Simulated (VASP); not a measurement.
# Ga2Pt (Fm-3m) in VASP: single point with PBEsol

Aim: the single point of Ga2Pt with PBEsol.

Everything below comes from runs of VASP 6.6.1. Logs are shortened: lines on timing, memory, paths and dates and some standing lists are left out, and cuts for length are marked.

## 1. The cell of the first run

Symmetry: Fm-3m, No. 225, cubic system. The conventional cell has a = 5.911 Å, b = 5.911 Å, c = 5.911 Å, α = 90.00°, β = 90.00°, γ = 90.00°. Ga (site symmetry -43m) has 4 Pt at 2.56 Å and 6 Ga at 2.96 Å within 3.4 Å. Within 3.4 Å of Pt (site symmetry m-3m) lie 8 Ga at 2.56 Å.

## 2. Single point, PBEsol

INCAR reads:

```
PREC = Accurate
ENCUT = 500
EDIFF = 1E-6
ISMEAR = 0
SIGMA = 0.15
LREAL = F
LASPH = T
NELM = 120
ALGO = Normal
ISIF = 2
LWAVE = F
LCHARG = F
GGA = PS
NBANDS = 25
GGA_COMPAT = F
```

KPOINTS reads:

```
regular mesh
0
Gamma
  8 8 8
```

POSCAR reads:

```
Ga2Pt
1.0
    4.1797080000      0.0000000000      0.0000000000
    2.0898540000      3.6197333084      0.0000000000
    2.0898540000      1.2065777695      3.4127172913
Ga Pt
2 1
Direct
    0.2500000000      0.2500000000      0.2500000000
    0.7500000000      0.7500000000      0.7500000000
    0.0000000000      0.0000000000      0.0000000000
```

Potentials or basis: VASP PAW PBE potentials, release 64 (Ga_d, Pt).

Started as:

```bash
$ cat potpaw_PBE.64/Ga_d/POTCAR potpaw_PBE.64/Pt/POTCAR > POTCAR
$ mpirun -np 1 vasp_std > vasp.out
```

OUTCAR:

```text
PREC = Accurate
   ENCUT = 500
   EDIFF = 1E-6
   ISMEAR = 0
   LREAL = F
   LASPH = T
   NELM = 120
   ISIF = 2
   GGA = PS

 ion  position               nearest neighbor table
   1  0.250  0.250  0.250-   3 2.56   3 2.56   3 2.56   3 2.56
   2  0.750  0.750  0.750-   3 2.56   3 2.56   3 2.56   3 2.56
   3  0.000  0.000  0.000-   2 2.56   1 2.56   1 2.56   2 2.56   2 2.56   1 2.56   2 2.56   1 2.56

  LATTYP: Found a face centered cubic cell.
 ALAT       =     5.9109997404

  Lattice vectors:

 A1 = (   4.1797080000,   0.0000000000,   0.0000000000)
 A2 = (   2.0898540000,   3.6197333084,   0.0000000000)
 A3 = (   2.0898540000,   1.2065777695,   3.4127172913)

Analysis of symmetry for initial positions (statically):
=====================================================================
 Subroutine PRICEL returns:
 Original cell was already a primitive cell.

 Routine SETGRP: Setting up the symmetry group for a
 face centered cubic supercell.

 Subroutine GETGRP returns: Found 48 space group operations
 (whereof 48 operations were pure point group operations)
 out of a pool of 48 trial point group operations.

The static configuration has the point symmetry O_h .

Analysis of symmetry for dynamics (positions and initial velocities):
=====================================================================
 Subroutine PRICEL returns:
 Original cell was already a primitive cell.

 Routine SETGRP: Setting up the symmetry group for a
 face centered cubic supercell.

 Subroutine GETGRP returns: Found 48 space group operations
 (whereof 48 operations were pure point group operations)
 out of a pool of 48 trial point group operations.

The dynamic configuration has the point symmetry O_h .

 Subroutine INISYM returns: Found 48 space group operations
 (whereof 48 operations are pure point group operations),
 and found     1 'primitive' translations

----------------------------------------------------------------------------------------

                                     Primitive cell

  volume of cell :      51.6325

  direct lattice vectors                    reciprocal lattice vectors
     4.179708000  0.000000000  0.000000000     0.239251163 -0.138131723 -0.097673878
     2.089854000  3.619733308  0.000000000     0.000000000  0.276263447 -0.097673878
     2.089854000  1.206577769  3.412717291     0.000000000  0.000000000  0.293021635

  length of vectors
     4.179708000  4.179708000  4.179708000     0.293021635  0.293021635  0.293021635

  position of ions in fractional coordinates (direct lattice)
     0.250000000  0.250000000  0.250000000
     0.750000000  0.750000000  0.750000000
     0.000000000  0.000000000  0.000000000

  ion indices of the primitive-cell ions
   primitive index   ion index
                 1           1
                 2           2
                 3           3

----------------------------------------------------------------------------------------

 KPOINTS: regular mesh

Automatic generation of k-mesh.
 Grid dimensions read from file:
 generate k-points for:    8    8    8

 Generating k-lattice:

  Cartesian coordinates                     Fractional coordinates (reciprocal lattice)
     0.029906395 -0.017266465 -0.012209235     0.125000000  0.000000000  0.000000000
     0.000000000  0.034532931 -0.012209235     0.000000000  0.125000000  0.000000000
     0.000000000  0.000000000  0.036627704     0.000000000  0.000000000  0.125000000

  Length of vectors
     0.036627704  0.036627704  0.036627704

  Shift w.r.t. Gamma in fractional coordinates (k-lattice)
     0.000000000  0.000000000  0.000000000

 Subroutine IBZKPT returns following result:
 ===========================================

 Found     29 irreducible k-points:

 Following reciprocal coordinates:
            Coordinates               Weight
  0.000000  0.000000  0.000000      1.000000
  0.125000  0.000000  0.000000      8.000000
  0.250000  0.000000  0.000000      8.000000
  0.375000  0.000000  0.000000      8.000000
  0.500000  0.000000  0.000000      4.000000
  0.125000  0.125000 -0.000000      6.000000
[... 16 lines left out ...]
  0.500000  0.250000  0.125000     48.000000
 -0.375000  0.250000  0.125000     24.000000
 [... further k-points ...]
   k-points           NKPTS =     29   k-points in BZ     NKDIM =     29   number of bands    NBANDS=     25
   number of dos      NEDOS =    301   number of ions     NIONS =      3
   total plane-waves  NPLWV =  27000
   dimension x,y,z NGX =    30 NGY =   30 NGZ =   30
   dimension x,y,z NGXF=    60 NGYF=   60 NGZF=   60
   ions per type =               2   1
   NGX,Y,Z   is equivalent  to a cutoff of  11.93, 11.93, 11.93 a.u.
   NGXF,Y,Z  is equivalent  to a cutoff of  23.86, 23.86, 23.86 a.u.
 SYSTEM =  unknown system
   PREC   = accura    normal or accurate (medium, high low for compatibility)
   ISTART =      0    job   : 0-new  1-cont  2-samecut
   ICHARG =      2    charge: 1-file 2-atom 10-const
   ISPIN  =      1    spin polarized calculation?
   LNONCOLLINEAR =      F non collinear calculations
   LSORBIT =      F    spin-orbit coupling
   LASPH  =      T    aspherical Exc in radial PAW
   ENCUT  =  500.0 eV  36.75 Ry    6.06 a.u.   7.62  7.62  7.62*2*pi/ulx,y,z
   NELM   =    120;   NELMIN=  2; NELMDL= -5     # of ELM steps
   EDIFF  = 0.1E-05   stopping-criterion for ELM
   LREAL  =      F    real-space projection
   EDIFFG = 0.1E-04   stopping-criterion for IOM
   NSW    =      0    number of steps for IOM
   IBRION =     -1    ionic relax: 0-MD 1-quasi-New 2-CG
   NFREE  =      0    steps in history (QN), initial steepest desc. (CG)
   ISIF   =      2    stress and relaxation
   ISYM   =      2    0-nonsym 1-usesym 2-fastsym
   POTIM  = 0.5000    time-step for ionic-motion
   TEBEG  =    0.0;   TEEND  =   0.0 temperature during run
   PSTRESS=    0.0 pullay stress
   NELECT =      36.0000    total number of electrons
   NUPDOWN=      -1.0000    fix difference up-down
   EMIN   =  10.00;   EMAX   =-10.00  energy-range for DOS
   EFERMI =   0.00;   METHOD = LEGACY
   ISMEAR =     0;   SIGMA  =   0.15  broadening in eV -4-tet -1-fermi 0-gaus
   EFERMI_NEDOS =   21; number of points for ismear=-14 and -15
   IALGO  =     38    algorithm
   IMIX   =      4    mixing-type and parameters
     AMIX     =   0.40;   BMIX     =  1.00
     AMIX_MAG =   1.60;   BMIX_MAG =  1.00
  volume/ion in A,a.u.               =      17.21       116.14
  Fermi-wavevector in a.u.,A,eV,Ry     =   1.451671  2.743259 28.672200  2.107347
  Thomas-Fermi vector in A             =   2.569141
   LORBIT       =      0    0 simple, 1 ext, 2 COOP (PROOUT), +10 PAW based schemes
   GGA     = PS    functional components
   LHFCALC =     F    Hartree Fock is set to
   AEXX    =    0.0000 exact exchange contribution
   IVDW    =     0    specifies the selected vdW correction
   LEPSILON=     F    determine dielectric tensor
   LRPA    =     F    only Hartree local field effects (RPA)
 non-spin polarized calculation
 Gauss-broadening in eV      SIGMA  =   0.15
  energy-cutoff  :      500.00
  volume of cell :       51.63
 maximum number of plane-waves:      1363
   NGX = 15   NGY = 15   NGZ = 15

 number of electron      36.0000014 magnetization

 Free energy of the ion-electron system (eV)
  ---------------------------------------------------
  ext. energy  EPLUGINS =         0.00000000
  ---------------------------------------------------
  free energy    TOTEN  =       -15.39531602 eV

  energy without entropy =      -15.38009908  energy(sigma->0) =      -15.38770755

 E-fermi :   7.0934     XC(G=0): -11.8166

 val. band max:        7.0625245525   @ k =  -0.3750   0.1250   0.0000
 cond. band min:       7.2378424001   @ k =   0.0000   0.0000   0.0000
 fundamental gap:      0.1753178475
 Fermi energy:         7.0933595299

 k-point     1 :       0.0000    0.0000    0.0000
  band No.  band energies     occupation
      1      -7.8806      2.00000
      2      -7.8806      2.00000
      3      -7.7753      2.00000
      4      -7.7753      2.00000
      5      -7.7753      2.00000
      6      -7.6009      2.00000
[... 17 lines left out ...]
     24      13.3122      0.00000
     25      13.3122      0.00000

 k-point     2 :       0.1250    0.0000    0.0000
  band No.  band energies     occupation
      1      -7.8644      2.00000
      2      -7.8644      2.00000
      3      -7.7792      2.00000
      4      -7.7687      2.00000
      5      -7.7687      2.00000
      6      -7.6070      2.00000
[... 17 lines left out ...]
     24      13.9296      0.00000
     25      13.9341      0.00000

 k-point     3 :       0.2500    0.0000    0.0000
  band No.  band energies     occupation
      1      -7.8188      2.00000
      2      -7.8188      2.00000
      3      -7.7786      2.00000
      4      -7.7502      2.00000
      5      -7.7502      2.00000
      6      -7.6248      2.00000
[... 17 lines left out ...]
     24      14.7290      0.00000
     25      15.4785      0.00000

 k-point     4 :       0.3750    0.0000    0.0000
  band No.  band energies     occupation
      1      -7.7591      2.00000
      2      -7.7520      2.00000
      3      -7.7520      2.00000
      4      -7.7229      2.00000
      5      -7.7229      2.00000
      6      -7.6515      2.00000
[... 17 lines left out ...]
     24      16.1592      0.00000
     25      17.1820      0.00000

 k-point     5 :       0.5000    0.0000    0.0000
  band No.  band energies     occupation
      1      -7.7371      2.00000
      2      -7.7013      2.00000
      3      -7.7013      2.00000
      4      -7.6816      2.00000
      5      -7.6816      2.00000
      6      -7.6797      2.00000
[... 17 lines left out ...]
     24      18.0526      0.00000
     25      18.2353      0.00000

 k-point     6 :       0.1250    0.1250   -0.0000
  band No.  band energies     occupation
      1      -7.8737      2.00000
      2      -7.8463      2.00000
      3      -7.7870      2.00000
      4      -7.7643      2.00000
      5      -7.7643      2.00000
      6      -7.6096      2.00000
[... 17 lines left out ...]
     24      13.5915      0.00000
     25      15.0680      0.00000
[... 393 lines left out ...]
 k-point    21 :       0.5000    0.5000   -0.0000
  band No.  band energies     occupation
      1      -7.8539      2.00000
      2      -7.8336      2.00000
      3      -7.7585      2.00000
      4      -7.6969      2.00000
      5      -7.6969      2.00000
      6      -7.6637      2.00000
[... 17 lines left out ...]
     24      17.7499      0.00000
     25      18.3590      0.00000

 k-point    22 :       0.3750    0.2500    0.1250
  band No.  band energies     occupation
      1      -7.8350      2.00000
      2      -7.8016      2.00000
      3      -7.7463      2.00000
      4      -7.7341      2.00000
      5      -7.7225      2.00000
      6      -7.6518      2.00000
[... 17 lines left out ...]
     24      15.1024      0.00000
     25      16.6238      0.00000

 k-point    23 :       0.5000    0.2500    0.1250
  band No.  band energies     occupation
      1      -7.8007      2.00000
      2      -7.7855      2.00000
      3      -7.7132      2.00000
      4      -7.6974      2.00000
      5      -7.6942      2.00000
      6      -7.6829      2.00000
[... 17 lines left out ...]
     24      15.4155      0.00000
     25      17.7549      0.00000

 k-point    24 :      -0.3750    0.2500    0.1250
  band No.  band energies     occupation
      1      -7.7646      2.00000
      2      -7.7515      2.00000
      3      -7.7464      2.00000
      4      -7.7293      2.00000
      5      -7.6909      2.00000
      6      -7.6727      2.00000
[... 17 lines left out ...]
     24      16.0011      0.00000
     25      16.3188      0.00000

 [... further k-points ...]

------------------------ aborting loop because EDIFF is reached ----------------------------------------

  FORCE on cell =-STRESS in cart. coord.  units (eV):
  Direction    XX          YY          ZZ          XY          YZ          ZX
  --------------------------------------------------------------------------------------
  -------------------------------------------------------------------------------------
  Total        0.2315299      0.2315299      0.2315299      0.0000000      0.0000000     -0.0000000
  in kB        7.1844704      7.1844704      7.1844704      0.0000000      0.0000000     -0.0000000
  external PRESSURE =       7.1844704 kB  Pullay stress =       0.0000000 kB

 VOLUME and BASIS-vectors are now :
 -----------------------------------------------------------------------------
  energy-cutoff  :      500.00
  volume of cell :       51.63
      direct lattice vectors                 reciprocal lattice vectors
     4.179708000  0.000000000  0.000000000     0.239251163 -0.138131723 -0.097673878
     2.089854000  3.619733308  0.000000000     0.000000000  0.276263447 -0.097673878
     2.089854000  1.206577769  3.412717291     0.000000000  0.000000000  0.293021635

 POSITION                                       TOTAL-FORCE (eV/Angst)
 -----------------------------------------------------------------------------------
      2.08985      1.20658      0.85318         0.000000     -0.000000     -0.000000
      6.26956      3.61973      2.55954        -0.000000      0.000000      0.000000
      0.00000      0.00000      0.00000         0.000000      0.000000      0.000000
 -----------------------------------------------------------------------------------
    total drift:                                0.000000      0.000000     -0.000000

  FREE ENERGIE OF THE ION-ELECTRON SYSTEM (eV)
  ---------------------------------------------------
  free  energy   TOTEN  =       -15.3953160225 eV

  energy  without entropy=      -15.3800990786  energy(sigma->0) =      -15.38770755
```

Wall time 31 s (1 thread of Intel Xeon (Emerald Rapids), shared host); peak memory 0.19 GiB.

What came out:

- Free energy: -15.3953 eV
- Pressure: 0.7 GPa
- Band gap on the k mesh: zero (bands 18 and 19 overlap by 7.06 eV)

Caveat: the PAW data sets were made with another functional, which shifts forces and pressure a little; spin-orbit coupling is left out, which moves the levels of the heavy elements.

The gap in the log of VASP goes by the Fermi energy; the results here count the filled bands.